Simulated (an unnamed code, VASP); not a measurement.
# InNi3N in two plane-wave programs, part 2 of 2

Wanted: the spread between two codes on one cell, functional and k mesh. The cell is taken from a series of runs on this material, whose earlier steps may have relaxed, scaled, displaced or heated it; both programs get it as it stands.

VASP 6.6.1 and the unnamed code.

So far: The starting structure; the unnamed code: zone-centre phonons, PBEsol; VASP: zone-centre phonons, PBEsol.

## Step 3: VASP: zone-centre phonons, PBEsol (continued)

Level of this step: PBEsol, no spin polarisation; plane waves and PAW (In_d, Ni, N) (VASP).

Numbers of over 12 decimals in the logs are rounded to 6 here.

Parts of OUTCAR (step 3):

```text
ion  position               nearest neighbor table
   1  0.000  0.000  0.000-   2 2.70   3 2.70   4 2.70   3 2.70   4 2.70   2 2.70   4 2.70   4 2.70
                             2 2.70   3 2.70   3 2.70   2 2.70
   2  0.500  0.500  0.000-   5 1.91   5 1.91   4 2.70   1 2.70   3 2.70   4 2.70   3 2.70   1 2.70
                             3 2.70   3 2.70   1 2.70   4 2.70   4 2.70   1 2.70
   3  0.500  0.000  0.500-   5 1.91   5 1.91   4 2.70   1 2.70   1 2.70   2 2.70   2 2.70   4 2.70
                             2 2.70   2 2.70   1 2.70   4 2.70   1 2.70   4 2.70
   4  0.000  0.500  0.500-   5 1.91   5 1.91   3 2.70   1 2.70   1 2.70   2 2.70   1 2.70   3 2.70
                             1 2.70   2 2.70   3 2.70   2 2.70   2 2.70   3 2.70
   5  0.500  0.500  0.500-   2 1.91   3 1.91   4 1.91   2 1.91   3 1.91   4 1.91

  LATTYP: Found a simple cubic cell.
 ALAT       =     3.8188272572

 Subroutine GETGRP returns: Found 48 space group operations
 (whereof 48 operations were pure point group operations)

The static configuration has the point symmetry O_h .

 Found     84 irreducible k-points:

   k-points           NKPTS =     84   k-points in BZ     NKDIM =     84   number of bands    NBANDS=     30

   dimension x,y,z NGX =    32 NGY =   32 NGZ =   32
   dimension x,y,z NGXF=    64 NGYF=   64 NGZF=   64

   ENCUT  =  600.0 eV  44.10 Ry    6.64 a.u.   7.63  7.63  7.63*2*pi/ulx,y,z

   NELECT =      48.0000    total number of electrons

 k-points in reciprocal lattice and weights: Automatic mesh
   0.00000000  0.00000000  0.00000000       0.001
   0.08333333  0.00000000  0.00000000       0.003
   0.16666667  0.00000000  0.00000000       0.003
   0.25000000  0.00000000  0.00000000       0.003
   0.33333333  0.00000000  0.00000000       0.003
   0.41666667  0.00000000  0.00000000       0.003
   0.50000000  0.00000000  0.00000000       0.002
   0.08333333  0.08333333  0.00000000       0.007
   0.16666667  0.08333333  0.00000000       0.014
[...]
0.33333333  0.33333333  0.25000000       0.014
[...]
POSITION                                       TOTAL-FORCE (eV/Angst)
 -----------------------------------------------------------------------------------
      0.00000      0.00000      0.00000         0.000000      0.000000      0.000000
      1.90941      1.90941      0.00000         0.000000      0.000000      0.000000
      1.90941      0.00000      1.90941         0.000000      0.000000      0.000000
      0.00000      1.90941      1.90941         0.000000      0.000000      0.000000
      1.90941      1.90941      1.90941         0.000000      0.000000      0.000000
 -----------------------------------------------------------------------------------
    total drift:                                0.000000     -0.000000     -0.000000

 Eigenvectors and eigenvalues of the dynamical matrix
 ----------------------------------------------------

   1 f  =   16.262398 THz   102.179660 2PiTHz  542.455209 cm-1    67.255844 meV
             X         Y         Z           dx          dy          dz
      0.000000  0.000000  0.000000     0.000000   -0.000000   -0.031022
      1.909414  1.909414  0.000000     0.000000   -0.000000   -0.392614
      1.909414  0.000000  1.909414     0.000000   -0.000000   -0.006927
      0.000000  1.909414  1.909414     0.000000   -0.000000   -0.006927
      1.909414  1.909414  1.909414    -0.000000    0.000000    0.919128

   2 f  =   16.262398 THz   102.179660 2PiTHz  542.455209 cm-1    67.255844 meV
             X         Y         Z           dx          dy          dz
      0.000000  0.000000  0.000000    -0.003818    0.030786    0.000000
      1.909414  1.909414  0.000000    -0.000853    0.006874    0.000000
      1.909414  0.000000  1.909414    -0.000853    0.389628   -0.000000
      0.000000  1.909414  1.909414    -0.048325    0.006874   -0.000000
      1.909414  1.909414  1.909414     0.113130   -0.912139    0.000000

   3 f  =   16.262398 THz   102.179660 2PiTHz  542.455209 cm-1    67.255844 meV
             X         Y         Z           dx          dy          dz
      0.000000  0.000000  0.000000    -0.030786   -0.003818    0.000000
      1.909414  1.909414  0.000000    -0.006874   -0.000853    0.000000
      1.909414  0.000000  1.909414    -0.006874   -0.048325   -0.000000
      0.000000  1.909414  1.909414    -0.389628   -0.000853   -0.000000
      1.909414  1.909414  1.909414     0.912139    0.113130   -0.000000

   4 f  =    6.249421 THz    39.266272 2PiTHz  208.458256 cm-1    25.845518 meV
             X         Y         Z           dx          dy          dz
      0.000000  0.000000  0.000000    -0.354627   -0.203416    0.035708
      1.909414  1.909414  0.000000     0.476294    0.273205    0.037694
      1.909414  0.000000  1.909414     0.476294   -0.214729   -0.047959
      0.000000  1.909414  1.909414    -0.374349    0.273205   -0.047959
      1.909414  1.909414  1.909414    -0.164697   -0.094471    0.016584

   5 f  =    6.249421 THz    39.266272 2PiTHz  208.458256 cm-1    25.845518 meV
             X         Y         Z           dx          dy          dz
      0.000000  0.000000  0.000000    -0.157194    0.311874    0.215495
      1.909414  1.909414  0.000000     0.211125   -0.418873    0.227480
      1.909414  0.000000  1.909414     0.211125    0.329219   -0.289429
      0.000000  1.909414  1.909414    -0.165936   -0.418873   -0.289429
      1.909414  1.909414  1.909414    -0.073004    0.144841    0.100081

   6 f  =    6.249421 THz    39.266272 2PiTHz  208.458256 cm-1    25.845518 meV
             X         Y         Z           dx          dy          dz
      0.000000  0.000000  0.000000     0.133953   -0.172540    0.347419
      1.909414  1.909414  0.000000    -0.179910    0.231736    0.366741
      1.909414  0.000000  1.909414    -0.179910   -0.182136   -0.466614
      0.000000  1.909414  1.909414     0.141402    0.231736   -0.466614
      1.909414  1.909414  1.909414     0.062211   -0.080132    0.161349

   7 f  =    4.490789 THz    28.216460 2PiTHz  149.796602 cm-1    18.572403 meV
             X         Y         Z           dx          dy          dz
      0.000000  0.000000  0.000000    -0.667127    0.096329    0.009021
      1.909414  1.909414  0.000000     0.062920   -0.009085   -0.009124
      1.909414  0.000000  1.909414     0.062920   -0.097432   -0.000851
      0.000000  1.909414  1.909414     0.674769   -0.009085   -0.000851
      1.909414  1.909414  1.909414     0.266666   -0.038505   -0.003606

   8 f  =    4.490789 THz    28.216460 2PiTHz  149.796602 cm-1    18.572403 meV
             X         Y         Z           dx          dy          dz
      0.000000  0.000000  0.000000     0.095189    0.664750   -0.058874
      1.909414  1.909414  0.000000    -0.008978   -0.062696    0.059549
      1.909414  0.000000  1.909414    -0.008978   -0.672364    0.005553
      0.000000  1.909414  1.909414    -0.096280   -0.062696    0.005553
      1.909414  1.909414  1.909414    -0.038049   -0.265715    0.023533

   9 f  =    4.490789 THz    28.216460 2PiTHz  149.796602 cm-1    18.572403 meV
             X         Y         Z           dx          dy          dz
      0.000000  0.000000  0.000000    -0.017309   -0.056991   -0.671470
      1.909414  1.909414  0.000000     0.001632    0.005375    0.679162
      1.909414  0.000000  1.909414     0.001632    0.057644    0.063330
      0.000000  1.909414  1.909414     0.017507    0.005375    0.063330
      1.909414  1.909414  1.909414     0.006919    0.022781    0.268402

  10 f  =    3.568123 THz    22.419178 2PiTHz  119.019774 cm-1    14.756565 meV
             X         Y         Z           dx          dy          dz
      0.000000  0.000000  0.000000     0.000000   -0.000000    0.000000
      1.909414  1.909414  0.000000     0.156889    0.688715   -0.000000
      1.909414  0.000000  1.909414    -0.156889   -0.000000    0.032522
      0.000000  1.909414  1.909414    -0.000000   -0.688715   -0.032522
      1.909414  1.909414  1.909414    -0.000000   -0.000000   -0.000000

  11 f  =    3.568123 THz    22.419178 2PiTHz  119.019774 cm-1    14.756565 meV
             X         Y         Z           dx          dy          dz
      0.000000  0.000000  0.000000     0.000000    0.000000    0.000000
      1.909414  1.909414  0.000000     0.686582   -0.159111   -0.000000
      1.909414  0.000000  1.909414    -0.686582   -0.000000    0.057351
      0.000000  1.909414  1.909414    -0.000000    0.159111   -0.057351
      1.909414  1.909414  1.909414    -0.000000   -0.000000   -0.000000

  12 f  =    3.568123 THz    22.419178 2PiTHz  119.019774 cm-1    14.756565 meV
             X         Y         Z           dx          dy          dz
      0.000000  0.000000  0.000000     0.000000    0.000000   -0.000000
      1.909414  1.909414  0.000000     0.063177    0.018853    0.000000
      1.909414  0.000000  1.909414    -0.063177   -0.000000   -0.704026
      0.000000  1.909414  1.909414    -0.000000   -0.018853    0.704026
      1.909414  1.909414  1.909414    -0.000000   -0.000000    0.000000

  13 f/i=    0.009818 THz     0.061688 2PiTHz    0.327493 cm-1     0.040604 meV
             X         Y         Z           dx          dy          dz
      0.000000  0.000000  0.000000     0.602641    0.025906   -0.111165
      1.909414  1.909414  0.000000     0.430650    0.018512   -0.079684
      1.909414  0.000000  1.909414     0.430650    0.018569   -0.079439
      0.000000  1.909414  1.909414     0.431976    0.018512   -0.079439
      1.909414  1.909414  1.909414     0.211353    0.009085   -0.038987

  14 f/i=    0.009818 THz     0.061688 2PiTHz    0.327493 cm-1     0.040604 meV
             X         Y         Z           dx          dy          dz
      0.000000  0.000000  0.000000    -0.027484    0.612708   -0.006210
      1.909414  1.909414  0.000000    -0.019640    0.437844   -0.004451
      1.909414  0.000000  1.909414    -0.019640    0.439192   -0.004438
      0.000000  1.909414  1.909414    -0.019701    0.437844   -0.004438
      1.909414  1.909414  1.909414    -0.009639    0.214884   -0.002178

  15 f/i=    0.009818 THz     0.061688 2PiTHz    0.327493 cm-1     0.040604 meV
             X         Y         Z           dx          dy          dz
      0.000000  0.000000  0.000000    -0.110786   -0.011083   -0.603165
      1.909414  1.909414  0.000000    -0.079168   -0.007920   -0.432352
      1.909414  0.000000  1.909414    -0.079168   -0.007944   -0.431024
      0.000000  1.909414  1.909414    -0.079412   -0.007920   -0.431024
      1.909414  1.909414  1.909414    -0.038854   -0.003887   -0.211537

 ELASTIC MODULI CONTR FROM IONIC RELAXATION (kBar)
 Direction    XX          YY          ZZ          XY          YZ          ZX
 --------------------------------------------------------------------------------
 XX           0.0000      0.0000      0.0000      0.0000      0.0000      0.0000
 YY           0.0000      0.0000      0.0000      0.0000      0.0000      0.0000
 ZZ           0.0000      0.0000      0.0000      0.0000      0.0000      0.0000
 XY           0.0000      0.0000      0.0000      0.0000      0.0000      0.0000
 YZ           0.0000      0.0000      0.0000      0.0000      0.0000      0.0000
 ZX           0.0000      0.0000      0.0000      0.0000      0.0000      0.0000
 --------------------------------------------------------------------------------
```

This run has no spin polarisation, so a moment on Ni, if there is one, isn't seen.

## Step 4: Side by side

Known differences besides the potentials themselves: the data sets hold 72 valence electrons in the unnamed code (on its PAW soft_1 files) and 48 in VASP; the cutoff is 420 eV in the unnamed code and 600 eV in VASP; the unnamed code makes its cores anew for this functional, VASP keeps those of its PBE data sets. Total energies have different zeros and are not compared.

Compared:

```csv
quantity,unnamed code,VASP,difference
optical mode 1 to 3 (cm⁻¹),117.2,119.0,-1.54 %
optical mode 4 to 6 (cm⁻¹),148.8,149.8,-0.65 %
optical mode 7 to 9 (cm⁻¹),207.2,208.5,-0.61 %
optical mode 10 to 12 (cm⁻¹),534.3,542.5,-1.50 %
```

Modes are paired by rising frequency, not by their patterns, so a pair may set unlike modes beside each other; they are those without the splitting of longitudinal modes.

## Step 5: Results

| Quantity | Value |
| --- | --- |
| r.m.s. difference of the optical zone-centre modes, each program's sorted by frequency (zone-centre phonons, PBEsol) | 4.3 cm⁻¹ |
| difference in optical mode 1 to 3 (zone-centre phonons, PBEsol) | -1.5 % |

In words: The r.m.s. difference of the optical zone-centre modes, each program's sorted by frequency is 4.3 cm⁻¹ (zone-centre phonons, PBEsol). The data sets hold unlike numbers of valence electrons (72 in the unnamed code and 48 in VASP), so part of the differences may come from the potentials. Among the rows given in per cent, the largest difference of the zone-centre phonons, PBEsol pair is in optical mode 1 to 3, -1.5 %. Such differences can come from data sets, numerical settings and the points named under the comparisons, not from the functional's error against experiment.

What the underlying runs cost (DFPT phonons, PBEsol, InNi3N, 5 atoms, k-mesh 12×12×12), on shared hosts:

| program | cutoff | hardware | wall time |
| --- | --- | --- | --- |
| VASP | 600 eV | 2 MPI ranks of Intel Xeon Platinum 8481C at 2.70GHz (Sapphire Rapids) | not given |
| unnamed code | 420 eV | 4 threads of Arm Neoverse V2 | 2.2 min |

[Lines on the potential files, build, host, timing and source positions are cut from VASP's logs without a mark.]

[Logs are printed without paths, hosts, clocks, repeated set-up lines and the standing remarks that a program may print on its own settings, such as how far it seeks lower states.]

[Hosts, paths, dates, database ids (printed as entryN), source tags and the programs' standing remarks are cut or masked in the printed files.]

[VASP runs that did not converge can be left out without a line of their own.]
